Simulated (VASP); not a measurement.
# ScZn (Cmmm) in VASP: single point with PBEsol

Aim: the single point of ScZn with PBEsol.

Everything below comes from runs of VASP 6.6.1. Logs are shortened: lines on timing, memory, paths and dates and some standing lists are left out, and cuts for length are marked.

### 1 The cell of the first run

Symmetry: Cmmm, No. 65, orthorhombic system. The conventional cell has a = 4.643 Å, b = 4.832 Å, c = 3.350 Å, α = 90.00°, β = 90.00°, γ = 90.00°. Within 3.8 Å of Sc (site symmetry mmm) lie 8 Zn at 2.86 to 2.94 Å and 6 Sc at 3.35 Å. Zn (site symmetry mmm) has 8 Sc at 2.86 to 2.94 Å and 6 Zn at 3.35 Å within 3.8 Å.

### 2 Single point, PBEsol (strain -0.0400 x Voigt [0, 0, 0, 0, 0, 1])

File INCAR:

```
PREC = Accurate ; ENCUT = 520
EDIFF = 1E-7 ; ISMEAR = 0
SIGMA = 0.15 ; LREAL = F
LASPH = T ; NELM = 80
ALGO = Fast ; ISIF = 2
LWAVE = F ; LCHARG = F
GGA = PS ; NBANDS = 18
```

File KPOINTS:

```
Automatic mesh
0
Gamma
  14 14 14
```

File POSCAR:

```
ScZn
1.0
    3.3500000000     -0.0670000000      0.0000000000
   -0.0670000000      3.3500000000      0.0000000000
    0.0000000000      0.0000000000      3.3500000000
Sc Zn
1 1
Direct
    0.0000000000      0.0000000000      0.0000000000
    0.5000000000      0.5000000000      0.5000000000
```

Potentials or basis: VASP PAW PBE potentials, release 64 (Sc_sv, Zn).

Started as:

```sh
> cat potpaw_PBE.64/Sc_sv/POTCAR potpaw_PBE.64/Zn/POTCAR > POTCAR
> mpirun -np 1 vasp_std > vasp.out
```

OUTCAR:

```text
PREC = Accurate
   ENCUT = 520
   EDIFF = 1E-7
   ISMEAR = 0
   LREAL = F
   LASPH = T
   NELM = 80
   ISIF = 2
   GGA = PS

 ion  position               nearest neighbor table
   1  0.000  0.000  0.000-   2 2.86   2 2.86   2 2.86   2 2.86   2 2.94   2 2.94   2 2.94   2 2.94

   2  0.500  0.500  0.500-   1 2.86   1 2.86   1 2.86   1 2.86   1 2.94   1 2.94   1 2.94   1 2.94

  LATTYP: Found a base centered orthorhombic cell.
 ALAT       =     4.6428631253
 B/A-ratio  =     1.0408163265
 C/A-ratio  =     0.7215375318

  Lattice vectors:

 A1 = (   3.3500000000,  -0.0670000000,   0.0000000000)
 A2 = (  -0.0670000000,   3.3500000000,   0.0000000000)
 A3 = (   0.0000000000,   0.0000000000,   3.3500000000)

Analysis of symmetry for initial positions (statically):
=====================================================================
 Subroutine PRICEL returns:
 Original cell was already a primitive cell.

 Routine SETGRP: Setting up the symmetry group for a
 base centered orthorhombic supercell.

 Subroutine GETGRP returns: Found  8 space group operations
 (whereof  8 operations were pure point group operations)
 out of a pool of  8 trial point group operations.

The static configuration has the point symmetry D_2h.

Analysis of symmetry for dynamics (positions and initial velocities):
=====================================================================
 Subroutine PRICEL returns:
 Original cell was already a primitive cell.

 Routine SETGRP: Setting up the symmetry group for a
 base centered orthorhombic supercell.

 Subroutine GETGRP returns: Found  8 space group operations
 (whereof  8 operations were pure point group operations)
 out of a pool of  8 trial point group operations.

The dynamic configuration has the point symmetry D_2h.

 Subroutine INISYM returns: Found  8 space group operations
 (whereof  8 operations are pure point group operations),
 and found     1 'primitive' translations

----------------------------------------------------------------------------------------

                                     Primitive cell

  volume of cell :      37.5803

  direct lattice vectors                    reciprocal lattice vectors
     3.350000000 -0.067000000  0.000000000     0.298626913  0.005972538  0.000000000
    -0.067000000  3.350000000  0.000000000     0.005972538  0.298626913  0.000000000
     0.000000000  0.000000000  3.350000000     0.000000000  0.000000000  0.298507463

  length of vectors
     3.350669933  3.350669933  3.350000000     0.298686633  0.298686633  0.298507463

  position of ions in fractional coordinates (direct lattice)
     0.000000000  0.000000000  0.000000000
     0.500000000  0.500000000  0.500000000

  ion indices of the primitive-cell ions
   primitive index   ion index
                 1           1
                 2           2

----------------------------------------------------------------------------------------

 KPOINTS: Automatic mesh

Automatic generation of k-mesh.
 Grid dimensions read from file:
 generate k-points for:   14   14   14

 Generating k-lattice:

  Cartesian coordinates                     Fractional coordinates (reciprocal lattice)
     0.021330494  0.000426610  0.000000000     0.071428571  0.000000000  0.000000000
     0.000426610  0.021330494  0.000000000     0.000000000  0.071428571  0.000000000
     0.000000000  0.000000000  0.021321962     0.000000000  0.000000000  0.071428571

  Length of vectors
     0.021334759  0.021334759  0.021321962

  Shift w.r.t. Gamma in fractional coordinates (k-lattice)
     0.000000000  0.000000000  0.000000000

 Subroutine IBZKPT returns following result:
 ===========================================

 Found    456 irreducible k-points:

 Following reciprocal coordinates:
            Coordinates               Weight
  0.000000  0.000000  0.000000      1.000000
  0.071429 -0.000000  0.000000      4.000000
  0.142857 -0.000000  0.000000      4.000000
  0.214286 -0.000000  0.000000      4.000000
  0.285714 -0.000000  0.000000      4.000000
  0.357143 -0.000000  0.000000      4.000000
[... 16 lines left out ...]
  0.214286  0.142857  0.000000      4.000000
  0.285714  0.142857  0.000000      4.000000
 [... further k-points ...]
   k-points           NKPTS =    456   k-points in BZ     NKDIM =    456   number of bands    NBANDS=     18
   number of dos      NEDOS =    301   number of ions     NIONS =      2
   total plane-waves  NPLWV =  21952
   dimension x,y,z NGX =    28 NGY =   28 NGZ =   28
   dimension x,y,z NGXF=    56 NGYF=   56 NGZF=   56
   ions per type =               1   1
   NGX,Y,Z   is equivalent  to a cutoff of  13.89, 13.89, 13.90 a.u.
   NGXF,Y,Z  is equivalent  to a cutoff of  27.78, 27.78, 27.79 a.u.
 SYSTEM =  unknown system
   PREC   = accura    normal or accurate (medium, high low for compatibility)
   ISTART =      0    job   : 0-new  1-cont  2-samecut
   ICHARG =      2    charge: 1-file 2-atom 10-const
   ISPIN  =      1    spin polarized calculation?
   LNONCOLLINEAR =      F non collinear calculations
   LSORBIT =      F    spin-orbit coupling
   LASPH  =      T    aspherical Exc in radial PAW
   ENCUT  =  520.0 eV  38.22 Ry    6.18 a.u.   6.23  6.23  6.23*2*pi/ulx,y,z
   NELM   =     80;   NELMIN=  2; NELMDL= -5     # of ELM steps
   EDIFF  = 0.1E-06   stopping-criterion for ELM
   LREAL  =      F    real-space projection
   EDIFFG = 0.1E-05   stopping-criterion for IOM
   NSW    =      0    number of steps for IOM
   IBRION =     -1    ionic relax: 0-MD 1-quasi-New 2-CG
   NFREE  =      0    steps in history (QN), initial steepest desc. (CG)
   ISIF   =      2    stress and relaxation
   ISYM   =      2    0-nonsym 1-usesym 2-fastsym
   POTIM  = 0.5000    time-step for ionic-motion
   TEBEG  =    0.0;   TEEND  =   0.0 temperature during run
   PSTRESS=    0.0 pullay stress
   NELECT =      23.0000    total number of electrons
   NUPDOWN=      -1.0000    fix difference up-down
   EMIN   =  10.00;   EMAX   =-10.00  energy-range for DOS
   EFERMI =   0.00;   METHOD = LEGACY
   ISMEAR =     0;   SIGMA  =   0.15  broadening in eV -4-tet -1-fermi 0-gaus
   EFERMI_NEDOS =   21; number of points for ismear=-14 and -15
   IALGO  =     68    algorithm
   IMIX   =      4    mixing-type and parameters
     AMIX     =   0.40;   BMIX     =  1.00
     AMIX_MAG =   1.60;   BMIX_MAG =  1.00
  volume/ion in A,a.u.               =      18.79       126.80
  Fermi-wavevector in a.u.,A,eV,Ry     =   1.389944  2.626613 26.285688  1.931944
  Thomas-Fermi vector in A             =   2.513926
   LORBIT       =      0    0 simple, 1 ext, 2 COOP (PROOUT), +10 PAW based schemes
   GGA     = PS    functional components
   LHFCALC =     F    Hartree Fock is set to
   AEXX    =    0.0000 exact exchange contribution
   IVDW    =     0    specifies the selected vdW correction
   LEPSILON=     F    determine dielectric tensor
   LRPA    =     F    only Hartree local field effects (RPA)
 non-spin polarized calculation
 RMM-DIIS sequential band-by-band and
 Gauss-broadening in eV      SIGMA  =   0.15
  energy-cutoff  :      520.00
  volume of cell :       37.58
 maximum number of plane-waves:      1031
 NGX is ok and might be reduce to    28
   NGX = 13   NGY = 13   NGZ = 13

 number of electron      22.9999994 magnetization

 Free energy of the ion-electron system (eV)
  ---------------------------------------------------
  ext. energy  EPLUGINS =         0.00000000
  ---------------------------------------------------
  free energy    TOTEN  =        -8.94523662 eV

  energy without entropy =       -8.92297215  energy(sigma->0) =       -8.93410438

 E-fermi :   3.5244     XC(G=0): -10.9316

 val. band max:        3.5237438642   @ k =  -0.1429   0.0714   0.0714
 cond. band min:       3.5262795070   @ k =  -0.2143   0.2143   0.1429
 fundamental gap:      0.0025356428
 Fermi energy:         3.5243608353

 k-point     1 :       0.0000    0.0000    0.0000
  band No.  band energies     occupation
      1     -45.9274      2.00000
      2     -24.5671      2.00000
      3     -24.5627      2.00000
      4     -24.5623      2.00000
      5      -4.0926      2.00000
      6      -3.6117      2.00000
[... 10 lines left out ...]
     17       8.9208      0.00000
     18       8.9874      0.00000

 k-point     2 :       0.0714   -0.0000    0.0000
  band No.  band energies     occupation
      1     -45.9266      2.00000
      2     -24.5744      2.00000
      3     -24.5637      2.00000
      4     -24.5616      2.00000
      5      -4.0166      2.00000
      6      -3.6068      2.00000
[... 10 lines left out ...]
     17       9.1474      0.00000
     18       9.1663      0.00000

 k-point     3 :       0.1429   -0.0000    0.0000
  band No.  band energies     occupation
      1     -45.9245      2.00000
      2     -24.5994      2.00000
      3     -24.5620      2.00000
      4     -24.5595      2.00000
      5      -3.8005      2.00000
      6      -3.5945      2.00000
[... 10 lines left out ...]
     17       9.7104      0.00000
     18       9.7194      0.00000

 k-point     4 :       0.2143   -0.0000    0.0000
  band No.  band energies     occupation
      1     -45.9214      2.00000
      2     -24.6357      2.00000
      3     -24.5591      2.00000
      4     -24.5564      2.00000
      5      -3.5923      2.00000
      6      -3.5767      2.00000
[... 10 lines left out ...]
     17      10.4573      0.00000
     18      10.4577      0.00000

 k-point     5 :       0.2857   -0.0000    0.0000
  band No.  band energies     occupation
      1     -45.9180      2.00000
      2     -24.6758      2.00000
      3     -24.5558      2.00000
      4     -24.5531      2.00000
      5      -3.5570      2.00000
      6      -3.5255      2.00000
[... 10 lines left out ...]
     17      11.3022      0.00000
     18      11.3169      0.00000

 k-point     6 :       0.3571   -0.0000    0.0000
  band No.  band energies     occupation
      1     -45.9149      2.00000
      2     -24.7117      2.00000
      3     -24.5528      2.00000
      4     -24.5500      2.00000
      5      -3.5391      2.00000
      6      -3.4840      2.00000
[... 10 lines left out ...]
     17      12.2118      0.00000
     18      12.2561      0.00000

 k-point     7 :       0.4286   -0.0000    0.0000
  band No.  band energies     occupation
      1     -45.9127      2.00000
      2     -24.7364      2.00000
      3     -24.5507      2.00000
      4     -24.5479      2.00000
      5      -3.5268      2.00000
      6      -3.4583      2.00000
[... 10 lines left out ...]
     17      13.1250      0.00000
     18      13.3162      0.00000

 k-point     8 :       0.5000   -0.0000    0.0000
  band No.  band energies     occupation
      1     -45.9120      2.00000
      2     -24.7452      2.00000
      3     -24.5500      2.00000
      4     -24.5471      2.00000
      5      -3.5223      2.00000
      6      -3.4497      2.00000
[... 10 lines left out ...]
     17      13.1939      0.00000
     18      13.9732      0.00000
[... 229 lines left out ...]
     17      10.1239      0.00000
     18      10.5328      0.00000

 k-point    20 :      -0.1429    0.0714    0.0000
  band No.  band energies     occupation
      1     -45.9238      2.00000
      2     -24.5982      2.00000
      3     -24.5708      2.00000
      4     -24.5587      2.00000
      5      -3.7479      2.00000
      6      -3.5864      2.00000
[... 10 lines left out ...]
     17       9.4129      0.00000
     18       9.8313      0.00000

 k-point    21 :      -0.0714    0.0714    0.0000
  band No.  band energies     occupation
      1     -45.9259      2.00000
      2     -24.5744      2.00000
      3     -24.5717      2.00000
      4     -24.5608      2.00000
      5      -3.9496      2.00000
      6      -3.6002      2.00000
[... 10 lines left out ...]
     17       8.9457      0.00000
     18       9.3254      0.00000

 k-point    22 :       0.1429    0.1429    0.0000
  band No.  band energies     occupation
      1     -45.9216      2.00000
      2     -24.5998      2.00000
      3     -24.5932      2.00000
      4     -24.5566      2.00000
      5      -3.5955      2.00000
      6      -3.5324      2.00000
[... 10 lines left out ...]
     17       8.4626      0.00000
     18      10.3917      0.00000

 k-point    23 :       0.2143    0.1429    0.0000
  band No.  band energies     occupation
      1     -45.9185      2.00000
      2     -24.6328      2.00000
      3     -24.5929      2.00000
      4     -24.5535      2.00000
      5      -3.5622      2.00000
      6      -3.5002      2.00000
[... 10 lines left out ...]
     17       8.9820      0.00000
     18      11.0360      0.00000

 k-point    24 :       0.2857    0.1429    0.0000
  band No.  band energies     occupation
      1     -45.9151      2.00000
      2     -24.6723      2.00000
      3     -24.5893      2.00000
      4     -24.5501      2.00000
      5      -3.5405      2.00000
      6      -3.4686      2.00000
[... 10 lines left out ...]
     17       9.5629      0.00000
     18      11.7851      0.00000

 [... further k-points ...]
[... 5 lines left out ...]
  --------------------------------------------------------------------------------------
  -------------------------------------------------------------------------------------
  Total       -0.7173603     -0.7173603     -0.6987381      0.6090347      0.0000000      0.0000000
  in kB      -30.5835065    -30.5835065    -29.7895759     25.9652170      0.0000000      0.0000000
  external PRESSURE =     -30.3188629 kB  Pullay stress =       0.0000000 kB

 VOLUME and BASIS-vectors are now :
 -----------------------------------------------------------------------------
  energy-cutoff  :      520.00
  volume of cell :       37.58
      direct lattice vectors                 reciprocal lattice vectors
     3.350000000 -0.067000000  0.000000000     0.298626913  0.005972538  0.000000000
    -0.067000000  3.350000000  0.000000000     0.005972538  0.298626913  0.000000000
     0.000000000  0.000000000  3.350000000     0.000000000  0.000000000  0.298507463

 POSITION                                       TOTAL-FORCE (eV/Angst)
 -----------------------------------------------------------------------------------
      0.00000      0.00000      0.00000         0.000000      0.000000      0.000000
      1.64150      1.64150      1.67500        -0.000000      0.000000      0.000000
 -----------------------------------------------------------------------------------
    total drift:                                0.000000      0.000000      0.000000

  FREE ENERGIE OF THE ION-ELECTRON SYSTEM (eV)
  ---------------------------------------------------
  free  energy   TOTEN  =        -8.9452366178 eV

  energy  without entropy=       -8.9229721517  energy(sigma->0) =       -8.93410438
```

It took 3.3 min on 1 thread of AMD EPYC 9R45 (Zen 5), shared host; peak memory 0.39 GiB.

What came out:

* Free energy: -8.9452 eV
* Pressure: -3.0 GPa
* Band gap on the k mesh: zero (an odd number of electrons rules out a gap without spin polarisation)

Stress tensor (GPa, compression positive):
```
-3.06  2.60  0.00
 2.60 -3.06  0.00
 0.00  0.00 -2.98
```

Levels at points of the mesh, in eV from the Fermi level:
```tsv
k point	band 9	band 10	band 11	band 12	band 13	band 14	band 15	band 16
(0.00, 0.00, 0.00)	-6.84	-6.82	0.09	0.10	2.90	2.90	2.94	5.36
(0.50, 0.00, 0.00)	-6.81	-4.41	-3.61	0.35	1.21	1.24	2.94	3.89
(0.50, 0.50, 0.00)	-6.67	-3.55	-0.80	-0.37	0.24	2.09	2.14	3.63
(0.00, 0.00, 0.50)	-6.82	-4.41	-3.61	0.38	1.10	1.34	2.93	3.89
(0.50, 0.00, 0.50)	-6.67	-3.55	-0.59	-0.59	0.23	2.11	2.12	3.63
(0.50, 0.50, 0.50)	-6.66	-1.74	-1.67	-1.59	0.74	3.69	3.70	4.70
```

Caveat: the cell differs from its parent crystal (strain -0.0400 x Voigt [0, 0, 0, 0, 0, 1]); the cell stands under tension; the PAW data sets were made with another functional, which shifts forces and pressure a little.
